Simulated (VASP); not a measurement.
# BeAu (P-6m2) in VASP: notebook

BeAu is run at these levels: PBE; tasks: single point, relaxation of cell and atoms.

Program: VASP 6.6.1. These are calculated values, not measurements. Logs are shortened: lines on timing, memory, paths and dates and some standing lists are left out, and cuts for length are marked.

**1. The cell of the first run**

It takes space group P-6m2 (No. 187, hexagonal). The conventional cell has a = 3.347 Å, b = 3.347 Å, c = 2.924 Å, α = 90.00°, β = 90.00°, γ = 120.00°. Be (site symmetry -6m2) has 6 Au at 2.42 Å and 2 Be at 2.92 Å within 3.2 Å. Au (site symmetry -6m2) has 6 Be at 2.42 Å and 2 Au at 2.92 Å within 3.2 Å.

The cell was generated, and may not be a known phase.

**2. Single point, PBE**

INCAR reads:

```
SYSTEM = BeAu
  PREC = Accurate
  ENCUT = 520
  EDIFF = 1E-6
  ISMEAR = 0
  SIGMA = 0.1
  LREAL = .FALSE.
  LASPH = .TRUE.
  NELM = 100
  ALGO = Normal
  ISIF = 2
  LWAVE = .FALSE.
  LCHARG = .FALSE.
  GGA = PE
  NBANDS = 14
```

KPOINTS reads:

```
regular mesh
0
G
  18 18 18
  0 0 0
```

POSCAR reads:

```
BeAu
1.0
    3.3470453536      0.0000000000      0.0000000000
   -1.6735226768      2.8986263038      0.0000000000
    0.0000000000      0.0000000000      2.9235845874
Be Au
1 1
Direct
    0.6666666667      0.3333333333      0.0000000000
    0.0000000000      0.0000000000      0.5000000000
```

Potentials or basis: VASP PAW PBE potentials, release 64 (Be, Au).

Command:

```sh
$ cat potpaw_PBE.64/Be/POTCAR potpaw_PBE.64/Au/POTCAR > POTCAR
$ mpirun -np 1 vasp_std > vasp.out
```

OUTCAR:

```text
SYSTEM = BeAu
   PREC = Accurate
   ENCUT = 520
   EDIFF = 1E-6
   ISMEAR = 0
   LREAL = .FALSE.
   LASPH = .TRUE.
   NELM = 100
   ISIF = 2
   GGA = PE

 ion  position               nearest neighbor table
   1  0.667  0.333  0.000-   2 2.42   2 2.42   2 2.42   2 2.42   2 2.42   2 2.42
   2  0.000  0.000  0.500-   1 2.42   1 2.42   1 2.42   1 2.42   1 2.42   1 2.42

  LATTYP: Found a hexagonal cell.
 ALAT       =     3.3470453536
 C/A-ratio  =     0.8734822145

  Lattice vectors:

 A1 = (   3.3470453536,   0.0000000000,   0.0000000000)
 A2 = (  -1.6735226768,   2.8986263038,   0.0000000000)
 A3 = (   0.0000000000,   0.0000000000,   2.9235845874)

Analysis of symmetry for initial positions (statically):
=====================================================================
 Subroutine PRICEL returns:
 Original cell was already a primitive cell.

 Routine SETGRP: Setting up the symmetry group for a
 hexagonal supercell.

 Subroutine GETGRP returns: Found 12 space group operations
 (whereof 12 operations were pure point group operations)
 out of a pool of 24 trial point group operations.

The static configuration has the point symmetry D_3h.

Analysis of symmetry for dynamics (positions and initial velocities):
=====================================================================
 Subroutine PRICEL returns:
 Original cell was already a primitive cell.

 Routine SETGRP: Setting up the symmetry group for a
 hexagonal supercell.

 Subroutine GETGRP returns: Found 12 space group operations
 (whereof 12 operations were pure point group operations)
 out of a pool of 24 trial point group operations.

The dynamic configuration has the point symmetry D_3h.

 Subroutine INISYM returns: Found 12 space group operations
 (whereof 12 operations are pure point group operations),
 and found     1 'primitive' translations

----------------------------------------------------------------------------------------

                                     Primitive cell

  volume of cell :      28.3641

  direct lattice vectors                    reciprocal lattice vectors
     3.347045354  0.000000000  0.000000000     0.298770974  0.172495502  0.000000000
    -1.673522677  2.898626304  0.000000000     0.000000000  0.344991004  0.000000000
     0.000000000  0.000000000  2.923584587     0.000000000  0.000000000  0.342045858

  length of vectors
     3.347045354  3.347045354  2.923584587     0.344991004  0.344991004  0.342045858

  position of ions in fractional coordinates (direct lattice)
     0.666666667  0.333333333  0.000000000
     0.000000000  0.000000000  0.500000000

  ion indices of the primitive-cell ions
   primitive index   ion index
                 1           1
                 2           2

----------------------------------------------------------------------------------------

 KPOINTS: regular mesh

Automatic generation of k-mesh.
 Grid dimensions read from file:
 generate k-points for:   18   18   18

 Generating k-lattice:

  Cartesian coordinates                     Fractional coordinates (reciprocal lattice)
     0.016598387  0.009583083  0.000000000     0.055555556  0.000000000  0.000000000
     0.000000000  0.019166167  0.000000000     0.000000000  0.055555556  0.000000000
     0.000000000  0.000000000  0.019002548     0.000000000  0.000000000  0.055555556

  Length of vectors
     0.019166167  0.019166167  0.019002548

  Shift w.r.t. Gamma in fractional coordinates (k-lattice)
     0.000000000  0.000000000  0.000000000

 Subroutine IBZKPT returns following result:
 ===========================================

 Found    370 irreducible k-points:

 Following reciprocal coordinates:
            Coordinates               Weight
  0.000000  0.000000  0.000000      1.000000
  0.055556 -0.000000  0.000000      6.000000
  0.111111 -0.000000  0.000000      6.000000
  0.166667  0.000000  0.000000      6.000000
  0.222222  0.000000  0.000000      6.000000
  0.277778 -0.000000  0.000000      6.000000
[... 16 lines left out ...]
  0.333333  0.111111  0.000000     12.000000
  0.388889  0.111111  0.000000     12.000000
 [... further k-points ...]
   k-points           NKPTS =    370   k-points in BZ     NKDIM =    370   number of bands    NBANDS=     14
   number of dos      NEDOS =    301   number of ions     NIONS =      2
   total plane-waves  NPLWV =  18816
   dimension x,y,z NGX =    28 NGY =   28 NGZ =   24
   dimension x,y,z NGXF=    56 NGYF=   56 NGZF=   48
   ions per type =               1   1
   NGX,Y,Z   is equivalent  to a cutoff of  13.91, 13.91, 13.65 a.u.
   NGXF,Y,Z  is equivalent  to a cutoff of  27.81, 27.81, 27.29 a.u.
 SYSTEM =  BeAu
   PREC   = accura    normal or accurate (medium, high low for compatibility)
   ISTART =      0    job   : 0-new  1-cont  2-samecut
   ICHARG =      2    charge: 1-file 2-atom 10-const
   ISPIN  =      1    spin polarized calculation?
   LNONCOLLINEAR =      F non collinear calculations
   LSORBIT =      F    spin-orbit coupling
   LASPH  =      T    aspherical Exc in radial PAW
   ENCUT  =  520.0 eV  38.22 Ry    6.18 a.u.   6.22  6.22  5.44*2*pi/ulx,y,z
   NELM   =    100;   NELMIN=  2; NELMDL= -5     # of ELM steps
   EDIFF  = 0.1E-05   stopping-criterion for ELM
   LREAL  =      F    real-space projection
   EDIFFG = 0.1E-04   stopping-criterion for IOM
   NSW    =      0    number of steps for IOM
   IBRION =     -1    ionic relax: 0-MD 1-quasi-New 2-CG
   NFREE  =      0    steps in history (QN), initial steepest desc. (CG)
   ISIF   =      2    stress and relaxation
   ISYM   =      2    0-nonsym 1-usesym 2-fastsym
   POTIM  = 0.5000    time-step for ionic-motion
   TEBEG  =    0.0;   TEEND  =   0.0 temperature during run
   PSTRESS=    0.0 pullay stress
   NELECT =      13.0000    total number of electrons
   NUPDOWN=      -1.0000    fix difference up-down
   EMIN   =  10.00;   EMAX   =-10.00  energy-range for DOS
   EFERMI =   0.00;   METHOD = LEGACY
   ISMEAR =     0;   SIGMA  =   0.10  broadening in eV -4-tet -1-fermi 0-gaus
   EFERMI_NEDOS =   21; number of points for ismear=-14 and -15
   IALGO  =     38    algorithm
   IMIX   =      4    mixing-type and parameters
     AMIX     =   0.40;   BMIX     =  1.00
     AMIX_MAG =   1.60;   BMIX_MAG =  1.00
  volume/ion in A,a.u.               =      14.18        95.71
  Fermi-wavevector in a.u.,A,eV,Ry     =   1.262213  2.385237 21.676566  1.593183
  Thomas-Fermi vector in A             =   2.395633
   LORBIT       =      0    0 simple, 1 ext, 2 COOP (PROOUT), +10 PAW based schemes
   GGA     = PE    functional components
   LHFCALC =     F    Hartree Fock is set to
   AEXX    =    0.0000 exact exchange contribution
   IVDW    =     0    specifies the selected vdW correction
   LEPSILON=     F    determine dielectric tensor
   LRPA    =     F    only Hartree local field effects (RPA)
 non-spin polarized calculation
 Gauss-broadening in eV      SIGMA  =   0.10
  energy-cutoff  :      520.00
  volume of cell :       28.36
 maximum number of plane-waves:       803
 NGX is ok and might be reduce to    28
   NGX = 13   NGY = 13   NGZ = 11

 number of electron      13.0000000 magnetization

 Free energy of the ion-electron system (eV)
  ---------------------------------------------------
  ext. energy  EPLUGINS =         0.00000000
  ---------------------------------------------------
  free energy    TOTEN  =        -7.08532411 eV

  energy without entropy =       -7.08250778  energy(sigma->0) =       -7.08391594

 E-fermi :   7.6216     XC(G=0): -11.3413

 val. band max:        7.6176748549   @ k =   0.2778   0.1111   0.0000
 cond. band min:       7.6404419076   @ k =   0.1667   0.1111   0.3889
 fundamental gap:      0.0227670527
 Fermi energy:         7.6215787930

 k-point     1 :       0.0000    0.0000    0.0000
  band No.  band energies     occupation
      1      -2.3298      2.00000
      2       1.1042      2.00000
      3       2.0630      2.00000
      4       2.0630      2.00000
      5       3.6151      2.00000
      6       3.6151      2.00000
      7      12.6035      0.00000
      8      13.6360      0.00000
      9      13.6360      0.00000
     10      17.2355      0.00000
     11      18.7865      0.00000
     12      18.7865      0.00000
     13      20.6059      0.00000
     14      24.1629      0.00000

 k-point     2 :       0.0556   -0.0000    0.0000
  band No.  band energies     occupation
      1      -2.2743      2.00000
      2       1.1157      2.00000
      3       2.0440      2.00000
      4       2.0984      2.00000
      5       3.5854      2.00000
      6       3.6106      2.00000
      7      12.6925      0.00000
      8      13.3320      0.00000
      9      13.4485      0.00000
     10      17.2143      0.00000
     11      18.8216      0.00000
     12      19.0320      0.00000
     13      20.8559      0.00000
     14      24.2913      0.00000

 k-point     3 :       0.1111   -0.0000    0.0000
  band No.  band energies     occupation
      1      -2.1106      2.00000
      2       1.1479      2.00000
      3       1.9943      2.00000
      4       2.2022      2.00000
      5       3.5019      2.00000
      6       3.5977      2.00000
      7      12.5255      0.00000
      8      12.9506      0.00000
      9      12.9709      0.00000
     10      17.1756      0.00000
     11      19.0367      0.00000
     12      19.6829      0.00000
     13      21.2490      0.00000
     14      24.7862      0.00000
[... 324 lines left out ...]
 k-point    23 :       0.3333    0.1111    0.0000
  band No.  band energies     occupation
      1      -0.2953      2.00000
      2       1.2032      2.00000
      3       2.3734      2.00000
      4       2.8860      2.00000
      5       3.4336      2.00000
      6       3.6497      2.00000
      7       6.5162      2.00000
      8       9.4261      0.00000
      9      15.6705      0.00000
     10      17.9418      0.00000
     11      20.1279      0.00000
     12      21.8812      0.00000
     13      23.1005      0.00000
     14      24.9653      0.00000

 k-point    24 :       0.3889    0.1111    0.0000
  band No.  band energies     occupation
      1      -0.1006      2.00000
      2       1.1783      2.00000
      3       2.7070      2.00000
      4       2.8323      2.00000
      5       3.4164      2.00000
      6       4.0062      2.00000
      7       5.5566      2.00000
      8       9.1246      0.00000
      9      16.0131      0.00000
     10      17.9358      0.00000
     11      19.9672      0.00000
     12      22.3809      0.00000
     13      22.8808      0.00000
     14      25.4850      0.00000

 [... further k-points ...]

------------------------ aborting loop because EDIFF is reached ----------------------------------------

  FORCE on cell =-STRESS in cart. coord.  units (eV):
  Direction    XX          YY          ZZ          XY          YZ          ZX
  --------------------------------------------------------------------------------------
  -------------------------------------------------------------------------------------
  Total       -0.0253678     -0.0253678     -0.0332264      0.0000000     -0.0000000      0.0000000
  in kB       -1.4329245     -1.4329245     -1.8768279      0.0000000     -0.0000000      0.0000000
  external PRESSURE =      -1.5808923 kB  Pullay stress =       0.0000000 kB

 VOLUME and BASIS-vectors are now :
 -----------------------------------------------------------------------------
  energy-cutoff  :      520.00
  volume of cell :       28.36
      direct lattice vectors                 reciprocal lattice vectors
     3.347045354  0.000000000  0.000000000     0.298770974  0.172495502  0.000000000
    -1.673522677  2.898626304  0.000000000     0.000000000  0.344991004  0.000000000
     0.000000000  0.000000000  2.923584587     0.000000000  0.000000000  0.342045858

 POSITION                                       TOTAL-FORCE (eV/Angst)
 -----------------------------------------------------------------------------------
      1.67352      0.96621      0.00000         0.000000      0.000000      0.000000
      0.00000      0.00000      1.46179        -0.000000      0.000000      0.000000
 -----------------------------------------------------------------------------------
    total drift:                                0.000000     -0.000000      0.000000

  FREE ENERGIE OF THE ION-ELECTRON SYSTEM (eV)
  ---------------------------------------------------
  free  energy   TOTEN  =        -7.0853241110 eV

  energy  without entropy=       -7.0825077756  energy(sigma->0) =       -7.08391594
```

It took 58 s on 1 thread of Intel Xeon Platinum 8559C (Emerald Rapids), shared host; peak memory 0.28 GiB.

Results:

```
Free energy            : -7.0853 eV
Pressure               : -0.2 GPa
Band gap on the k mesh : zero (an odd number of electrons rules out a gap without spin polarisation)
```

Caveat: spin-orbit coupling is left out, which moves the levels of the heavy elements.

[end of part 1 of 2]

The gap in the log of VASP goes by the Fermi energy; the results here count the filled bands.